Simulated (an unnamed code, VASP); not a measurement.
# Cross-check of GaAs between VASP and the unnamed code, part 2 of 2

Wanted: the spread between two codes on one cell, functional and k mesh. Of the first pair: The structure shown is the start of the unnamed-code relaxation below; VASP solves that cell, so the two are compared at the walk's first step.

VASP 6.6.1 and the unnamed code.

So far: The starting structure; the unnamed code: relaxation, r2SCAN; VASP: single point, r2SCAN, start cell, pair 1.

### Step 3. VASP: single point, r2SCAN, start cell, pair 1 (continued)

Level of this step: r2SCAN; plane waves and PAW (Ga_d, As) (VASP).

Numbers of over 12 decimals in the logs are rounded to 6 here.

From OUTCAR (step 3):

```text
ion  position               nearest neighbor table
   1  0.000  0.000  0.000-   2 2.45   2 2.45   2 2.47   2 2.47
   2  0.750  0.750  0.750-   1 2.45   1 2.45   1 2.47   1 2.47

  LATTYP: Found a body centered orthorhombic cell.
 ALAT       =     4.0063185298
 B/A-ratio  =     1.0099996647
 C/A-ratio  =     1.4142130632

 Subroutine GETGRP returns: Found  4 space group operations
 (whereof  4 operations were pure point group operations)

The static configuration has the point symmetry C_2v.

 Found    621 irreducible k-points:

   k-points           NKPTS =    621   k-points in BZ     NKDIM =    621   number of bands    NBANDS=     15

   dimension x,y,z NGX =    28 NGY =   28 NGZ =   28
   dimension x,y,z NGXF=    56 NGYF=   56 NGZF=   56

   ENCUT  =  440.0 eV  32.34 Ry    5.69 a.u.   6.87  6.87  6.92*2*pi/ulx,y,z

   NELECT =      18.0000    total number of electrons

 k-points in reciprocal lattice and weights: Automatic mesh
   0.00000000  0.00000000  0.00000000       0.000
   0.06250000  0.00000000  0.00000000       0.001
   0.12500000  0.00000000  0.00000000       0.001
   0.18750000  0.00000000  0.00000000       0.001
   0.25000000  0.00000000  0.00000000       0.001
   0.31250000  0.00000000  0.00000000       0.001
   0.37500000  0.00000000  0.00000000       0.001
   0.43750000  0.00000000  0.00000000       0.001
   0.50000000  0.00000000  0.00000000       0.000
[...]
0.25000000  0.25000000  0.50000000       0.000
  -0.25000000  0.25000000  0.50000000       0.000

 average (electrostatic) potential at core
       1 -71.3891       2 -55.0597

 E-fermi :   3.9652

 k-point     1 :       0.0000    0.0000    0.0000
  band No.  band energies     occupation
    ...
      5     -11.5957      2.00000
      6      -9.5661      2.00000
      7       3.5009      2.00000
      8       3.5290      2.00000
      9       3.5424      2.00000
     10       4.3880      0.00000
     11       7.4988      0.00000
     12       7.5552      0.00000
     13       7.6369      0.00000
     14      11.7160      0.00000
    ...

 k-point     2 :       0.0625    0.0000    0.0000
  band No.  band energies     occupation
    ...
      5     -11.5958      2.00000
      6      -9.5181      2.00000
      7       2.7611      2.00000
      8       3.4339      2.00000
      9       3.4714      2.00000
     10       4.9536      0.00000
     11       7.5998      0.00000
     12       7.6585      0.00000
     13       7.7146      0.00000
     14      11.9917      0.00000
    ...

 k-point     3 :       0.1250    0.0000    0.0000
  band No.  band energies     occupation
    ...
      5     -11.5959      2.00000
      6      -9.3764      2.00000
      7       1.6234      2.00000
      8       3.2597      2.00000
      9       3.2974      2.00000
     10       5.3900      0.00000
     11       7.8578      0.00000
     12       7.9443      0.00000
     13       8.0917      0.00000
     14      12.6647      0.00000
    ...

  Total       -0.2223615     -0.2223615     -0.1294992     -0.2191291      0.0000000      0.0000000
  in kB       -7.7576044     -7.7576044     -4.5178858     -7.6448359      0.0000000      0.0000000
  external PRESSURE =      -6.6776982 kB  Pullay stress =       0.0000000 kB

  energy-cutoff  :      440.00
  volume of cell :       45.92
      direct lattice vectors                 reciprocal lattice vectors
     0.014164000  2.847059000  2.832894000    -0.176497893  0.176497893  0.176497956
     2.847059000  0.014164000  2.832894000     0.176497893 -0.176497893  0.176497956
     2.861223000  2.861223000  0.000000000     0.174750448  0.174750448 -0.176497956

 POSITION                                       TOTAL-FORCE (eV/Angst)
 -----------------------------------------------------------------------------------
      0.00000      0.00000      0.00000         0.000000      0.000000     -0.065557
      4.29183      4.29183      4.24934         0.000000      0.000000      0.065557
 -----------------------------------------------------------------------------------
    total drift:                                0.000073      0.000073      0.001061

  FREE ENERGIE OF THE ION-ELECTRON SYSTEM (eV)
  ---------------------------------------------------
  free  energy   TOTEN  =       -27.0539345358 eV

  energy  without entropy=      -27.0539345358  energy(sigma->0) =      -27.05393454

 total charge
# of ion       s       p       d       tot
------------------------------------------
    1        0.848   0.779   9.996  11.623
    2        1.205   1.627   0.031   2.863
--------------------------------------------------
tot          2.053   2.406  10.027  14.486

[... 3 further parts left out ...]
```

The run ends at a pressure of -0.67 GPa, with forces up to 0.066 eV/Å.

### Step 4. Comparison

Known differences besides the potentials themselves: VASP keeps PBE cores, the unnamed code makes them for the functional; the data sets hold 28 valence electrons in the unnamed code (on its PAW soft_1 files) and 18 in VASP; the cutoff is 500 eV in the unnamed code and 440 eV in VASP. Total energies have different zeros and are not compared.

Forces (eV/Å; atoms numbered as in POSCAR):

```csv
atom,"unnamed code x, y, z","VASP x, y, z"
Ga1,"0.000, 0.000, -0.065","0.000, 0.000, -0.066"
As2,"0.000, 0.000, 0.065","0.000, 0.000, 0.066"
```

The forces differ by 0.2 meV/Å r.m.s., which is 0.4 % of the r.m.s. force of 0.038 eV/Å (both taken over all components).

### Step 5. The unnamed code: relaxation, r2SCAN

This run makes the geometry at which the two programs are then compared. The cell compared in this pair holds 45.73 Å³, against 45.92 Å³ for the pair before.

The structure compared here is the end of the unnamed-code relaxation.

This is the run of step 2 again, met here at its other cell.

### Step 6. VASP: single point, r2SCAN, cell relaxed in part, pair 2

The same cell, functional, mesh and smearing now go to VASP, with its own data sets.

INCAR reads:

```
SYSTEM = GaAs
PREC = Accurate
ENCUT = 550
EDIFF = 1E-06
NELM = 120
ISMEAR = 0
SIGMA = 0.02
LREAL = .FALSE.
ALGO = Normal
METAGGA = R2SCAN
LASPH = .TRUE.
NBANDS = 15
LORBIT = 11
LWAVE = .FALSE.
LCHARG = .FALSE.
ISIF = 2
GGA_COMPAT = .FALSE.
EFERMI = MIDGAP
LMIXTAU = .TRUE.
KPAR = 2
```

POSCAR reads:

```
GaAs
1.0
    0.0143334918      2.8468894796      2.8210188785
    2.8468894796      0.0143334918      2.8210188785
    2.8612229714      2.8612229714      0.0000000000
Ga As
1 1
Direct
    0.9993479071      0.9993479071      0.0006520929
    0.7506520929      0.7506520929      0.7493479071
```

KPOINTS reads:

```
Automatic mesh
0
Gamma
16 16 16
0 0 0
```

PAW data sets: Ga_d and As (PBE family, release 64).

The run is started by

```sh
$ mpirun -np 2 vasp_std
```

What it wrote:

```text
[banner, memory and clock lines left out]
running    2 mpi-ranks, on    1 nodes
[...]
[... a notice as in an earlier step ...]

 LDA part: xc-table for (None), standard interpolation
 POSCAR, INCAR and KPOINTS ok, starting setup
[...]
entering main loop
       N       E                     dE             d eps       ncg     rms          rms(c)
DAV:   1     0.672970923631E+02    0.67297E+02   -0.95845E+03 18955   0.175E+03
DAV:   2    -0.220922810600E+02   -0.89389E+02   -0.85446E+02 21108   0.337E+02
DAV:   3    -0.290285139667E+02   -0.69362E+01   -0.69062E+01 22613   0.733E+01
DAV:   4    -0.291380854294E+02   -0.10957E+00   -0.10955E+00 22422   0.103E+01
[...]
DAV:  15    -0.270554081277E+02   -0.74248E-04   -0.58095E-05 20597   0.925E-02    0.657E-03
DAV:  16    -0.270554220711E+02   -0.13943E-04   -0.33047E-06 24447   0.204E-02    0.345E-03
DAV:  17    -0.270554225259E+02   -0.45480E-06   -0.43948E-07 16777   0.940E-03
   1 F= -.27055423E+02 E0= -.27055423E+02  d E =0.000000E+00
```

OUTCAR, selected parts (step 6):

```text
  Total       -0.1357528     -0.1357528      0.0365565     -0.1697375      0.0000000      0.0000000
  in kB       -4.7565630     -4.7565630      1.2808807     -5.9473336      0.0000000      0.0000000
  external PRESSURE =      -2.7440818 kB  Pullay stress =       0.0000000 kB

 POSITION                                       TOTAL-FORCE (eV/Angst)
 -----------------------------------------------------------------------------------
      2.86122      2.86122      5.63836         0.000000      0.000000     -0.000530
      4.29183      4.29183      4.23521        -0.000000     -0.000000      0.000530
 -----------------------------------------------------------------------------------
    total drift:                                0.000000      0.000000      0.000316

  FREE ENERGIE OF THE ION-ELECTRON SYSTEM (eV)
  ---------------------------------------------------
  free  energy   TOTEN  =       -27.0554225259 eV

  energy  without entropy=      -27.0554225259  energy(sigma->0) =      -27.05542253

[... 1 part as in an earlier step ...]

[... 2 further parts left out ...]
[key lines of the parts left out:]
E-fermi :   4.0301
```

The run ends at a pressure of -0.27 GPa, with forces up to 5.3e-4 eV/Å.

### Step 7. Differences

What differs besides the data sets and the points named for the pairs above, as far as they apply: the data sets hold 28 valence electrons in the unnamed code (on its PAW soft_1 files) and 18 in VASP; the cutoff is 500 eV in the unnamed code and 550 eV in VASP; the unnamed code's pressure holds a Pulay correction, VASP's none. Total energies have different zeros and are not compared.

The two programs side by side:

```csv
quantity,unnamed code,VASP,difference
pressure (GPa),-0.40,-0.27,-0.12
gap on the k mesh (eV),0.886,0.863,+0.023
```

A gap on the mesh is an upper bound, since the band edges may lie between its points.

### Step 8. Results

| Quantity | Value |
| --- | --- |
| r.m.s. force difference (single point, r2SCAN, start cell, pair 1) | 0.17 meV/Å |
| difference in gap on the k mesh (single point, r2SCAN, cell relaxed in part, pair 2) | 0.023 eV |

**Reading.** The difference in gap on the k mesh is 0.023 eV (single point, r2SCAN, cell relaxed in part, pair 2), within the 0.08 eV picked in this series as the mark of a large difference. The data sets hold unlike numbers of valence electrons (28 in the unnamed code and 18 in VASP), so part of the differences may come from the potentials. Such differences can come from data sets, numerical settings and the points named under the comparisons, not from the functional's error against experiment.

[Lines on the potential files, build, host, timing and source positions are cut from VASP's logs without a mark.]

[Logs are printed without paths, hosts, clocks, repeated set-up lines and the standing remarks that a program may print on its own settings, such as how far it seeks lower states.]

[Hosts, paths, dates, database ids (printed as entryN), source tags and the programs' standing remarks are cut or masked in the printed files.]

[VASP runs that did not converge can be left out without a line of their own.]
